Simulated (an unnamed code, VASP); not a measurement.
# GaAs: VASP beside the unnamed code, part 2 of 2

One calculation is typed for both programs; each brings its own data sets and cutoff. How far apart do they land?

VASP 6.6.1 and the unnamed code.

So far. Step 2 (VASP: band structure, HSE06): The k-mesh is coarse for exact exchange; levels may shift by about 0.1 eV on a finer one.

**3. The unnamed code: band structure, HSE06**

Level of this step: the unnamed code beside VASP: Kohn-Sham DFT, plane waves, HSE06 (unnamed code).

The unnamed code runs on its default PAW (the set named soft_2) files.

The same cell, functional, mesh and smearing now go to the unnamed code, which takes its cutoff from its data sets.

input.yaml reads:

```yaml
crystal:
  lattice:
    - [0.0, 2.82685, 2.82685]
    - [2.82685, 0.0, 2.82685]
    - [2.82685, 2.82685, 0.0]
  atoms:
    - { symbol: As, position: [0.75, 0.75, 0.75] }
    - { symbol: Ga, position: [0.0, 0.0, 0.0] }
hamiltonian:
  xc: { exchange: pbe, correlation: pbe, exx: { coeff: 0.25, omega: 0.2 } }
  pseudopotentials: { kind: paw }
kpoints:
  mp_grid: { grid: [5, 5, 5] }
  band_path:
    path:
      - [0.0, 0.0, 0.0]
      - [0.5, 0.0, 0.5]
      - [0.5, 0.22222, 0.72222]
      - [0.40278, 0.34722, 0.75]
      - [0.125, 0.125, 0.25]
      - [0.27778, 0.27778, 0.27778]
      - [0.55556, 0.38889, 0.55556]
      - [0.58333, 0.25, 0.66667]
      - [0.5, 0.30556, 0.69444]
      - [0.48611, 0.48611, 0.52778]
      - [0.625, 0.25, 0.625]
      - [0.5, 0.0, 0.5]
    npoints: 1
scf:
  occupations: { method: gaussian, width: 0.03 }
  n_extra_bands: 7
output:
  forces: true
  stress: true
  eigenvalues: true
```

On the command line:

```bash
$ dft run input.yaml --threads 4 --pin off --max-ram 9216MiB --backend cpu --events-out ev --progress --plain --runs-dir out
```

Numbers of over 12 decimals in the logs are rounded to 6 here.

Log:

```text
Warning: output.stress: scf.convergence.dr2_threshold = 1e-7 eV (the SCF's general default) is looser than the 2e-10 eV advised for a printed stress (1e-10 eV for each atom of the cell: 2). What an SCF threshold leaves in a stress goes as its square root, and in the free energy as the threshold itself, and one threshold admits the most on a small cell: [figures from the program's tests cut] Set scf.convergence.dr2_threshold to 2e-10 eV or tighter. The threshold is an SCF's pass mark: one that does not reach it within its budget of iterations ends unconverged, or closes short of it on a stop that the run arms, and scf.convergence.dr2_threshold's page says what that costs each kind of run
Warning: output.stress: scf.exx.energy_threshold = 1e-6 eV is looser than the 2e-8 eV advised for a stress under a hybrid functional (1e-8 eV for each atom of the cell: 2). Every SCF of the exchange loop can meet its threshold on dr2 while the loop round them stops early: no threshold on dr2 bounds what that leaves in the stress. Set scf.exx.energy_threshold to 2e-8 eV or tighter. The threshold is the loop's pass mark: a loop that does not reach it within its budget of cycles ends unconverged, and scf.exx.energy_threshold's page has the law
scf.n_extra_bands = 7 over 14 filled bands (N_el = 28.0): the run solves 21 bands
Engine: dft, x86_64-unknown-linux-gnu
Pseudopotentials: kind: paw
Pseudopotential: As, paw, valence charge 15, recommended cutoff 420 eV (normal), As.paw
Pseudopotential: Ga, paw, valence charge 13, recommended cutoff 420 eV (normal), Ga.paw
Functional definition: unnamed
  parameter a_1 = 0.25
  parameter omega_1 = 0.2/angstrom
  exchange = pbe_x + (-a_1)*pbe_x_sr(omega_1) + a_1*exact_x_sr(omega_1)
  correlation = pbe_c
Crystal: 2 atoms, lattice volume = 45.179 Å³
Basis set: ecut = 420 eV, 893 PW (Γ), exchange–correlation on 54×54×54 points (8 copies of the dense FFT grid, shifted against one another)
Bands: 21, of which v1, the nominal top of the filled ones, is band 14 counted from 1 (13 counted from 0)
Symmetry: 24 space group operations
Space group: F-43m (ITA 216), of the structure as read, at distance tolerance 3.6e-5 Å
k-points: 10 of 125 (time reversal used)
Non-local potential: As, projectors of the file, l = 0: 2, l = 1: 2, l = 2: 3, l = 3: 1
Non-local potential: Ga, projectors of the file, l = 0: 2, l = 1: 2, l = 2: 3, l = 3: 1
PAW form: soft (Blöchl's): semilocal exchange-correlation on the pseudo side does not see the compensation charge
PAW frozen core: As, regenerated for the run's functional, and the local potential with it (the file was generated under x = pbe(κ = 0.804, μ = 0.219515), c = pbe(β = 0.066725))
PAW frozen core: Ga, regenerated for the run's functional, and the local potential with it (the file was generated under x = pbe(κ = 0.804, μ = 0.219515), c = pbe(β = 0.066725))
PAW one-centre angular grid: As, 590 points (default); XC on 64 Gauss nodes
PAW one-centre angular grid: Ga, 590 points (default); XC on 64 Gauss nodes
Initial density: superposition of atomic densities (neutral atoms: chi_scale 0, normalization atom), corrected by the library's trained network
Initial wavefunctions: pseudopotential atomic-orbital guess
Functional: x = pbe(κ = 0.804, μ = 0.219515), c = pbe(β = 0.066725), warm-up for x = pbe(κ = 0.804, μ = 0.219515) + 0.25 (exact − pbe) at short range (hse, ω = 0.2 Å⁻¹), c = pbe(β = 0.066725)
SCF iter   1: F=—  HF=-8639.776933 eV  |F-HF|=—  |Δ(HF+E_count)|=         —  Δρ=1.13e-3  dr2=7.75e-4  ethr=1.77e-3  ⟨swp⟩=8.6  Hψ=900  notcnv=0
preconditioner: auto → none  [insulator: Δε(μ)=0.511 eV  Ē_g=17.979 eV  σ=0.030 eV  W_gap=1.00  n_scr=14 (ndim 8)  ℏωp=23.4 eV  f_vac=0.086  D(μ)=0.00/eV (n_scr^D=0)]
SCF iter   2: F=—  HF=-8639.776858 eV  |F-HF|=—  |Δ(HF+E_count)|=   7.42e-5  Δρ=3.32e-4  dr2=7.77e-5  ethr=2.77e-6  ⟨swp⟩=4.2  Hψ=649  notcnv=0  defer=1
SCF iter   3: F=-8639.776875 eV  HF=-8639.776860 eV  |F-HF|=1.50e-5  |Δ(HF+E_count)|=   1.85e-6  Δρ=2.11e-4  dr2=1.40e-5  ethr=2.78e-7  ⟨swp⟩=3.0  Hψ=436  notcnv=0
SCF 1 stopped early in 3 iterations: F = -8639.776875 eV  dr2 = 1.40e-5
  greatest PAW one-centre occupation: 0.999 electrons in one spin orbital (limit 2), on the As atom at site 0 (counted from 0), in its partial waves of l = 2
Initial density: handed on by an earlier stage of this run
Initial wavefunctions: those handed on with the density
Functional: x = pbe(κ = 0.804, μ = 0.219515) + 0.25 (exact − pbe) at short range (hse, ω = 0.2 Å⁻¹), c = pbe(β = 0.066725)
Exchange kernel: α = 0.2500, screened, ω = 0.2000 Å⁻¹, Wigner–Seitz truncation, v(0) = 1126.2928 eV·Å³, q-mesh 5×5×5, nearest image of the exchange supercell L = 19.99 Å, pair-density grid 15×15×15, without the augmentation charges, whose exchange is taken in its separable form by FFT convolution over the k-point mesh (sized by the pseudopotential files, 24×24×24 at the most), smooth part of the exact exchange by density-matrix convolution
Frozen-core exchange: fock
SCF iter   1: F=—  HF=-8641.566749 eV  |F-HF|=—  |Δ(HF+E_count)|=         —  Δρ=1.32e-2  dr2=3.01e-2  ethr=5.01e-7  ⟨swp⟩=6.9  Hψ=1056  notcnv=0
preconditioner: auto → none  [insulator: Δε(μ)=1.351 eV  Ē_g=20.815 eV  σ=0.030 eV  W_gap=1.00  n_scr=14 (ndim 8)  ℏωp=23.4 eV  f_vac=0.083  D(μ)=0.00/eV (n_scr^D=0)]
SCF iter   2: F=—  HF=-8641.546359 eV  |F-HF|=—  |Δ(HF+E_count)|=   2.04e-2  Δρ=2.89e-3  dr2=2.35e-3  ethr=5.01e-7  ⟨swp⟩=4.0  Hψ=725  notcnv=0
SCF iter   3: F=—  HF=-8641.554759 eV  |F-HF|=—  |Δ(HF+E_count)|=   8.40e-3  Δρ=3.14e-3  dr2=1.46e-3  ethr=5.01e-7  ⟨swp⟩=4.0  Hψ=705  notcnv=0
SCF iter   4: F=—  HF=-8641.554616 eV  |F-HF|=—  |Δ(HF+E_count)|=   1.43e-4  Δρ=1.13e-3  dr2=2.48e-4  ethr=5.01e-7  ⟨swp⟩=3.9  Hψ=508  notcnv=0
iter 5 solved again at ethr=3.73e-9 eV; its pass at ethr=5.01e-7 eV (dr2=1.04e-6 eV) is discarded
SCF iter   5: F=—  HF=-8641.554628 eV  |F-HF|=—  |Δ(HF+E_count)|=   1.16e-5  Δρ=3.56e-5  dr2=1.41e-5  ethr=3.73e-9  ⟨swp⟩=4.0  Hψ=876  notcnv=0
SCF iter   6: F=—  HF=-8641.554802 eV  |F-HF|=—  |Δ(HF+E_count)|=   1.74e-4  Δρ=2.11e-4  dr2=8.05e-6  ethr=3.73e-9  ⟨swp⟩=4.2  Hψ=634  notcnv=0  defer=1
SCF iter   7: F=-8641.554795 eV  HF=-8641.554796 eV  |F-HF|=2.76e-7  |Δ(HF+E_count)|=   6.72e-6  Δρ=1.83e-5  dr2=2.35e-7  ethr=3.73e-9  ⟨swp⟩=4.0  Hψ=498  notcnv=0
SCF 2 stopped early in 7 iterations: F = -8641.554795 eV  dr2 = 2.35e-7
hybrid outer 1: dexx = +9.914e-3 eV, tail = 6.22e-5 eV
Exchange kernel: α = 0.2500, screened, ω = 0.2000 Å⁻¹, Wigner–Seitz truncation, v(0) = 1126.2928 eV·Å³, q-mesh 5×5×5, nearest image of the exchange supercell L = 19.99 Å, pair-density grid 15×15×15, without the augmentation charges, whose exchange is taken in its separable form by FFT convolution over the k-point mesh (sized by the pseudopotential files, 24×24×24 at the most), smooth part of the exact exchange by density-matrix convolution
Frozen-core exchange: fock
SCF iter   1: F=—  HF=-8641.554887 eV  |F-HF|=—  |Δ(HF+E_count)|=         —  Δρ=6.86e-5  dr2=1.93e-6  ethr=1.11e-6  ⟨swp⟩=3.6  Hψ=442  notcnv=0
preconditioner: auto → none  [insulator: Δε(μ)=1.452 eV  Ē_g=20.634 eV  σ=0.030 eV  W_gap=1.00  n_scr=14 (ndim 8)  ℏωp=23.4 eV  f_vac=0.080  D(μ)=0.00/eV (n_scr^D=0)]
SCF iter   2: F=—  HF=-8641.554888 eV  |F-HF|=—  |Δ(HF+E_count)|=   5.30e-7  Δρ=2.73e-5  dr2=2.73e-7  ethr=5.32e-9  ⟨swp⟩=4.0  Hψ=612  notcnv=0
SCF iter   3: F=—  HF=-8641.554888 eV  |F-HF|=—  |Δ(HF+E_count)|=   6.40e-7  Δρ=1.50e-5  dr2=1.05e-7  ethr=5.58e-10  ⟨swp⟩=3.1  Hψ=499  notcnv=0  defer=1
SCF iter   4: F=—  HF=-8641.554888 eV  |F-HF|=—  |Δ(HF+E_count)|=   2.19e-8  Δρ=1.53e-6  dr2=2.12e-9  ethr=3.25e-10  ⟨swp⟩=3.1  Hψ=391  notcnv=0
SCF iter   5: F=-8641.554888 eV  HF=-8641.554888 eV  |F-HF|=1.94e-9  |Δ(HF+E_count)|=   6.04e-9  Δρ=5.45e-7  dr2=1.50e-9  ethr=2.23e-12  ⟨swp⟩=4.1  Hψ=651  notcnv=0
SCF 3 converged in 5 iterations: F = -8641.554888 eV  dr2 = 1.50e-9
  Residual-converged pass: ⟨swp⟩=2.0  Hψ=231  notcnv=0  max |occ|·‖R‖ = 2.4e-6 eV (tolerance 2.4e-6 eV)  dr2=1.50e-9  dr2_onsite=2.73e-9  max |Δocc| = 2.5e-267
hybrid outer 2: dexx = +8.081e-7 eV, tail = 3.50e-8 eV, Δε = 2.90e-3 eV (about 1.08e-4 eV left of the loop's levels)
NSCF: frozen V_eff on 12 k-points
hybrid SCF converged: 2 outer / 12 inner (+3 warm-up), last move |dexx| = 8.08e-7 eV, tail = 3.50e-8 eV
Stability not checked: this state was not tested for a lower state beside it, because the functional holds exact exchange (a hybrid, or Hartree-Fock), whose exchange loop this test does not read (fock_operator; see scf.lower_state_search)
Free energy (F): -8641.554888 eV
Frozen-core exchange: fock
Harris-Foulkes:  -8641.554888 eV  (|F-HF|=1.94e-9)
Internal energy: -8641.554888 eV  (E = F + TS)
E sigma→0 (E₀):  -8641.554888 eV
Fermi energy:    8.499952 eV
--- Per-component energies (eV) ---
  E_band       = -387.630918
  E_kinetic    = 217.828112
  E_local      = -3920.266114  (includes V_loc(G=0)·N_el)
  E_nonlocal   = -244.608267
  E_hartree    = 1979.986587
  E_xc         = -119.156229
  E_vxc        = -109.820043  (∫ρ·V_xc dr)
  E_exx        = -109.810778  (= α·E_x^exact, valence–valence)
  E_paw        = -3746.153409  (= ΣΔE_a)
  E_vpaw       = -71.116298  (= ΣTr[D̂ρ^β])
  E_aug_tail   = -0.000141  (compensation charges beyond the density's cutoff)
  E_ewald      = -2698.727786
  E_core_change = -0.646862  (= ΣΔE_core)
  E_smearing   = -0.000000  (= −TS)
  E_closure    = -0.000000  (closes the sum)
  Σ components = -8641.554888   (vs F -8641.554888, Δ=0.00e0)
--- Forces (eV/Å), atoms counted from 1 ---
  atom   1  As     0.00000000     0.00000000     0.00000000
  atom   2  Ga    -0.00000000     0.00000000    -0.00000000
  max |Σ_I F_I| component: 2.17e-16 eV/Å
--- Stress (GPa, compression-positive) ---
        1.169001       0.000000      -0.000000
        0.000000       1.169001       0.000000
        0.000000       0.000000       1.169001
  P = ⅓ Tr σ = 1.1690 GPa (11.690 kbar)
--- Band table (eV; the first three rows and the last of 10) ---
  k-point 0: bands = [... 10 lower, -6.1830, 7.7732, 7.7732, 7.7732, 9.2260, 12.3282, 12.3282, 12.3282, ... 3 higher]
  k-point 1: bands = [... 10 lower, -5.6926, 4.3259, 7.2407, 7.2407, 10.1997, 13.0710, 13.0710, 13.8684, ... 3 higher]
  k-point 2: bands = [... 10 lower, -4.5494, 1.1148, 6.6259, 6.6259, 9.6473, 13.2972, 13.2972, 16.4508, ... 3 higher]
  k-point 9: bands = [... 10 lower, -3.6804, 0.8909, 3.8897, 4.9103, 12.4823, 12.8861, 13.7479, 17.1001, ... 3 higher]
```

Wall time 31 s (4 threads of AMD EPYC 9R14 (Zen 4), shared host); peak memory 1.1 GiB; 1.9 min of CPU time.

**4. Differences**

Known differences besides the PAW data sets themselves: exact exchange at q = 0 is treated differently, which shows on coarse meshes; VASP keeps PBE cores, the unnamed code makes them for the functional; the data sets hold 28 valence electrons in the unnamed code (default PAW (the set named soft_2) files) and 18 in VASP; the cutoff is 420 eV in the unnamed code and 350 eV in VASP; VASP takes a coarser grid for exact exchange (PRECFOCK = Fast). Total energies have different zeros and are not compared.

Both answers:

```tsv
quantity	unnamed code	VASP	difference
gap over the path points (eV)	1.453	1.449	+0.004
```

Levels at points of the path, from each program's valence-band top (eV; 3 filled, then empty):

```tsv
k (reciprocal lattice)	unnamed code	VASP
0.000 0.000 0.000	0.00 0.00 0.00 1.45 4.55 4.55	0.00 0.00 0.00 1.45 4.56 4.56
0.500 0.000 0.500	-7.39 -2.91 -2.91 2.08 2.35 11.55	-7.38 -2.90 -2.90 2.09 2.36 11.54
0.500 0.222 0.722	-7.18 -3.82 -3.59 5.13 5.37 6.79	-7.17 -3.80 -3.58 5.13 5.37 6.80
0.403 0.347 0.750	-7.17 -4.17 -2.58 2.88 5.54 8.62	-7.16 -4.15 -2.58 2.89 5.54 8.62
0.125 0.125 0.250	-3.25 -1.43 -0.30 3.19 4.87 5.08	-3.25 -1.43 -0.30 3.19 4.87 5.08
0.278 0.278 0.278	-4.89 -0.82 -0.82 2.19 5.53 5.53	-4.89 -0.82 -0.82 2.19 5.53 5.53
0.556 0.389 0.556	-7.08 -2.96 -1.67 3.13 5.36 6.54	-7.07 -2.95 -1.66 3.13 5.37 6.54
0.583 0.250 0.667	-7.17 -4.14 -2.73 3.15 5.56 8.23	-7.16 -4.12 -2.72 3.16 5.57 8.23
0.500 0.306 0.694	-7.08 -4.05 -3.03 4.84 5.44 6.78	-7.07 -4.03 -3.02 4.84 5.45 6.78
0.486 0.486 0.528	-7.21 -1.42 -1.27 1.97 5.41 5.55	-7.20 -1.41 -1.26 1.98 5.42 5.55
```

Among the levels compared (up to four filled and three empty ones at each point), filled levels agree within 14 meV and empty ones within 13 meV.

**5. Outcome**

* difference in gap over the path points (band structure, HSE06): 0.0042 eV

**Reading.** The difference in gap over the path points is 0.0042 eV (band structure, HSE06), within the 0.08 eV picked in this series as the mark of a large difference. How closely two codes agree says nothing of how well the functional describes the real material.

[Lines on the potential files, build, host, timing and source positions are cut from VASP's logs without a mark.]

[Logs are printed without paths, hosts, clocks, repeated set-up lines and the standing remarks that a program may print on its own settings, such as how far it seeks lower states.]

[Hosts, paths, dates, database ids (printed as entryN), source tags and the programs' standing remarks are cut or masked in the printed files.]
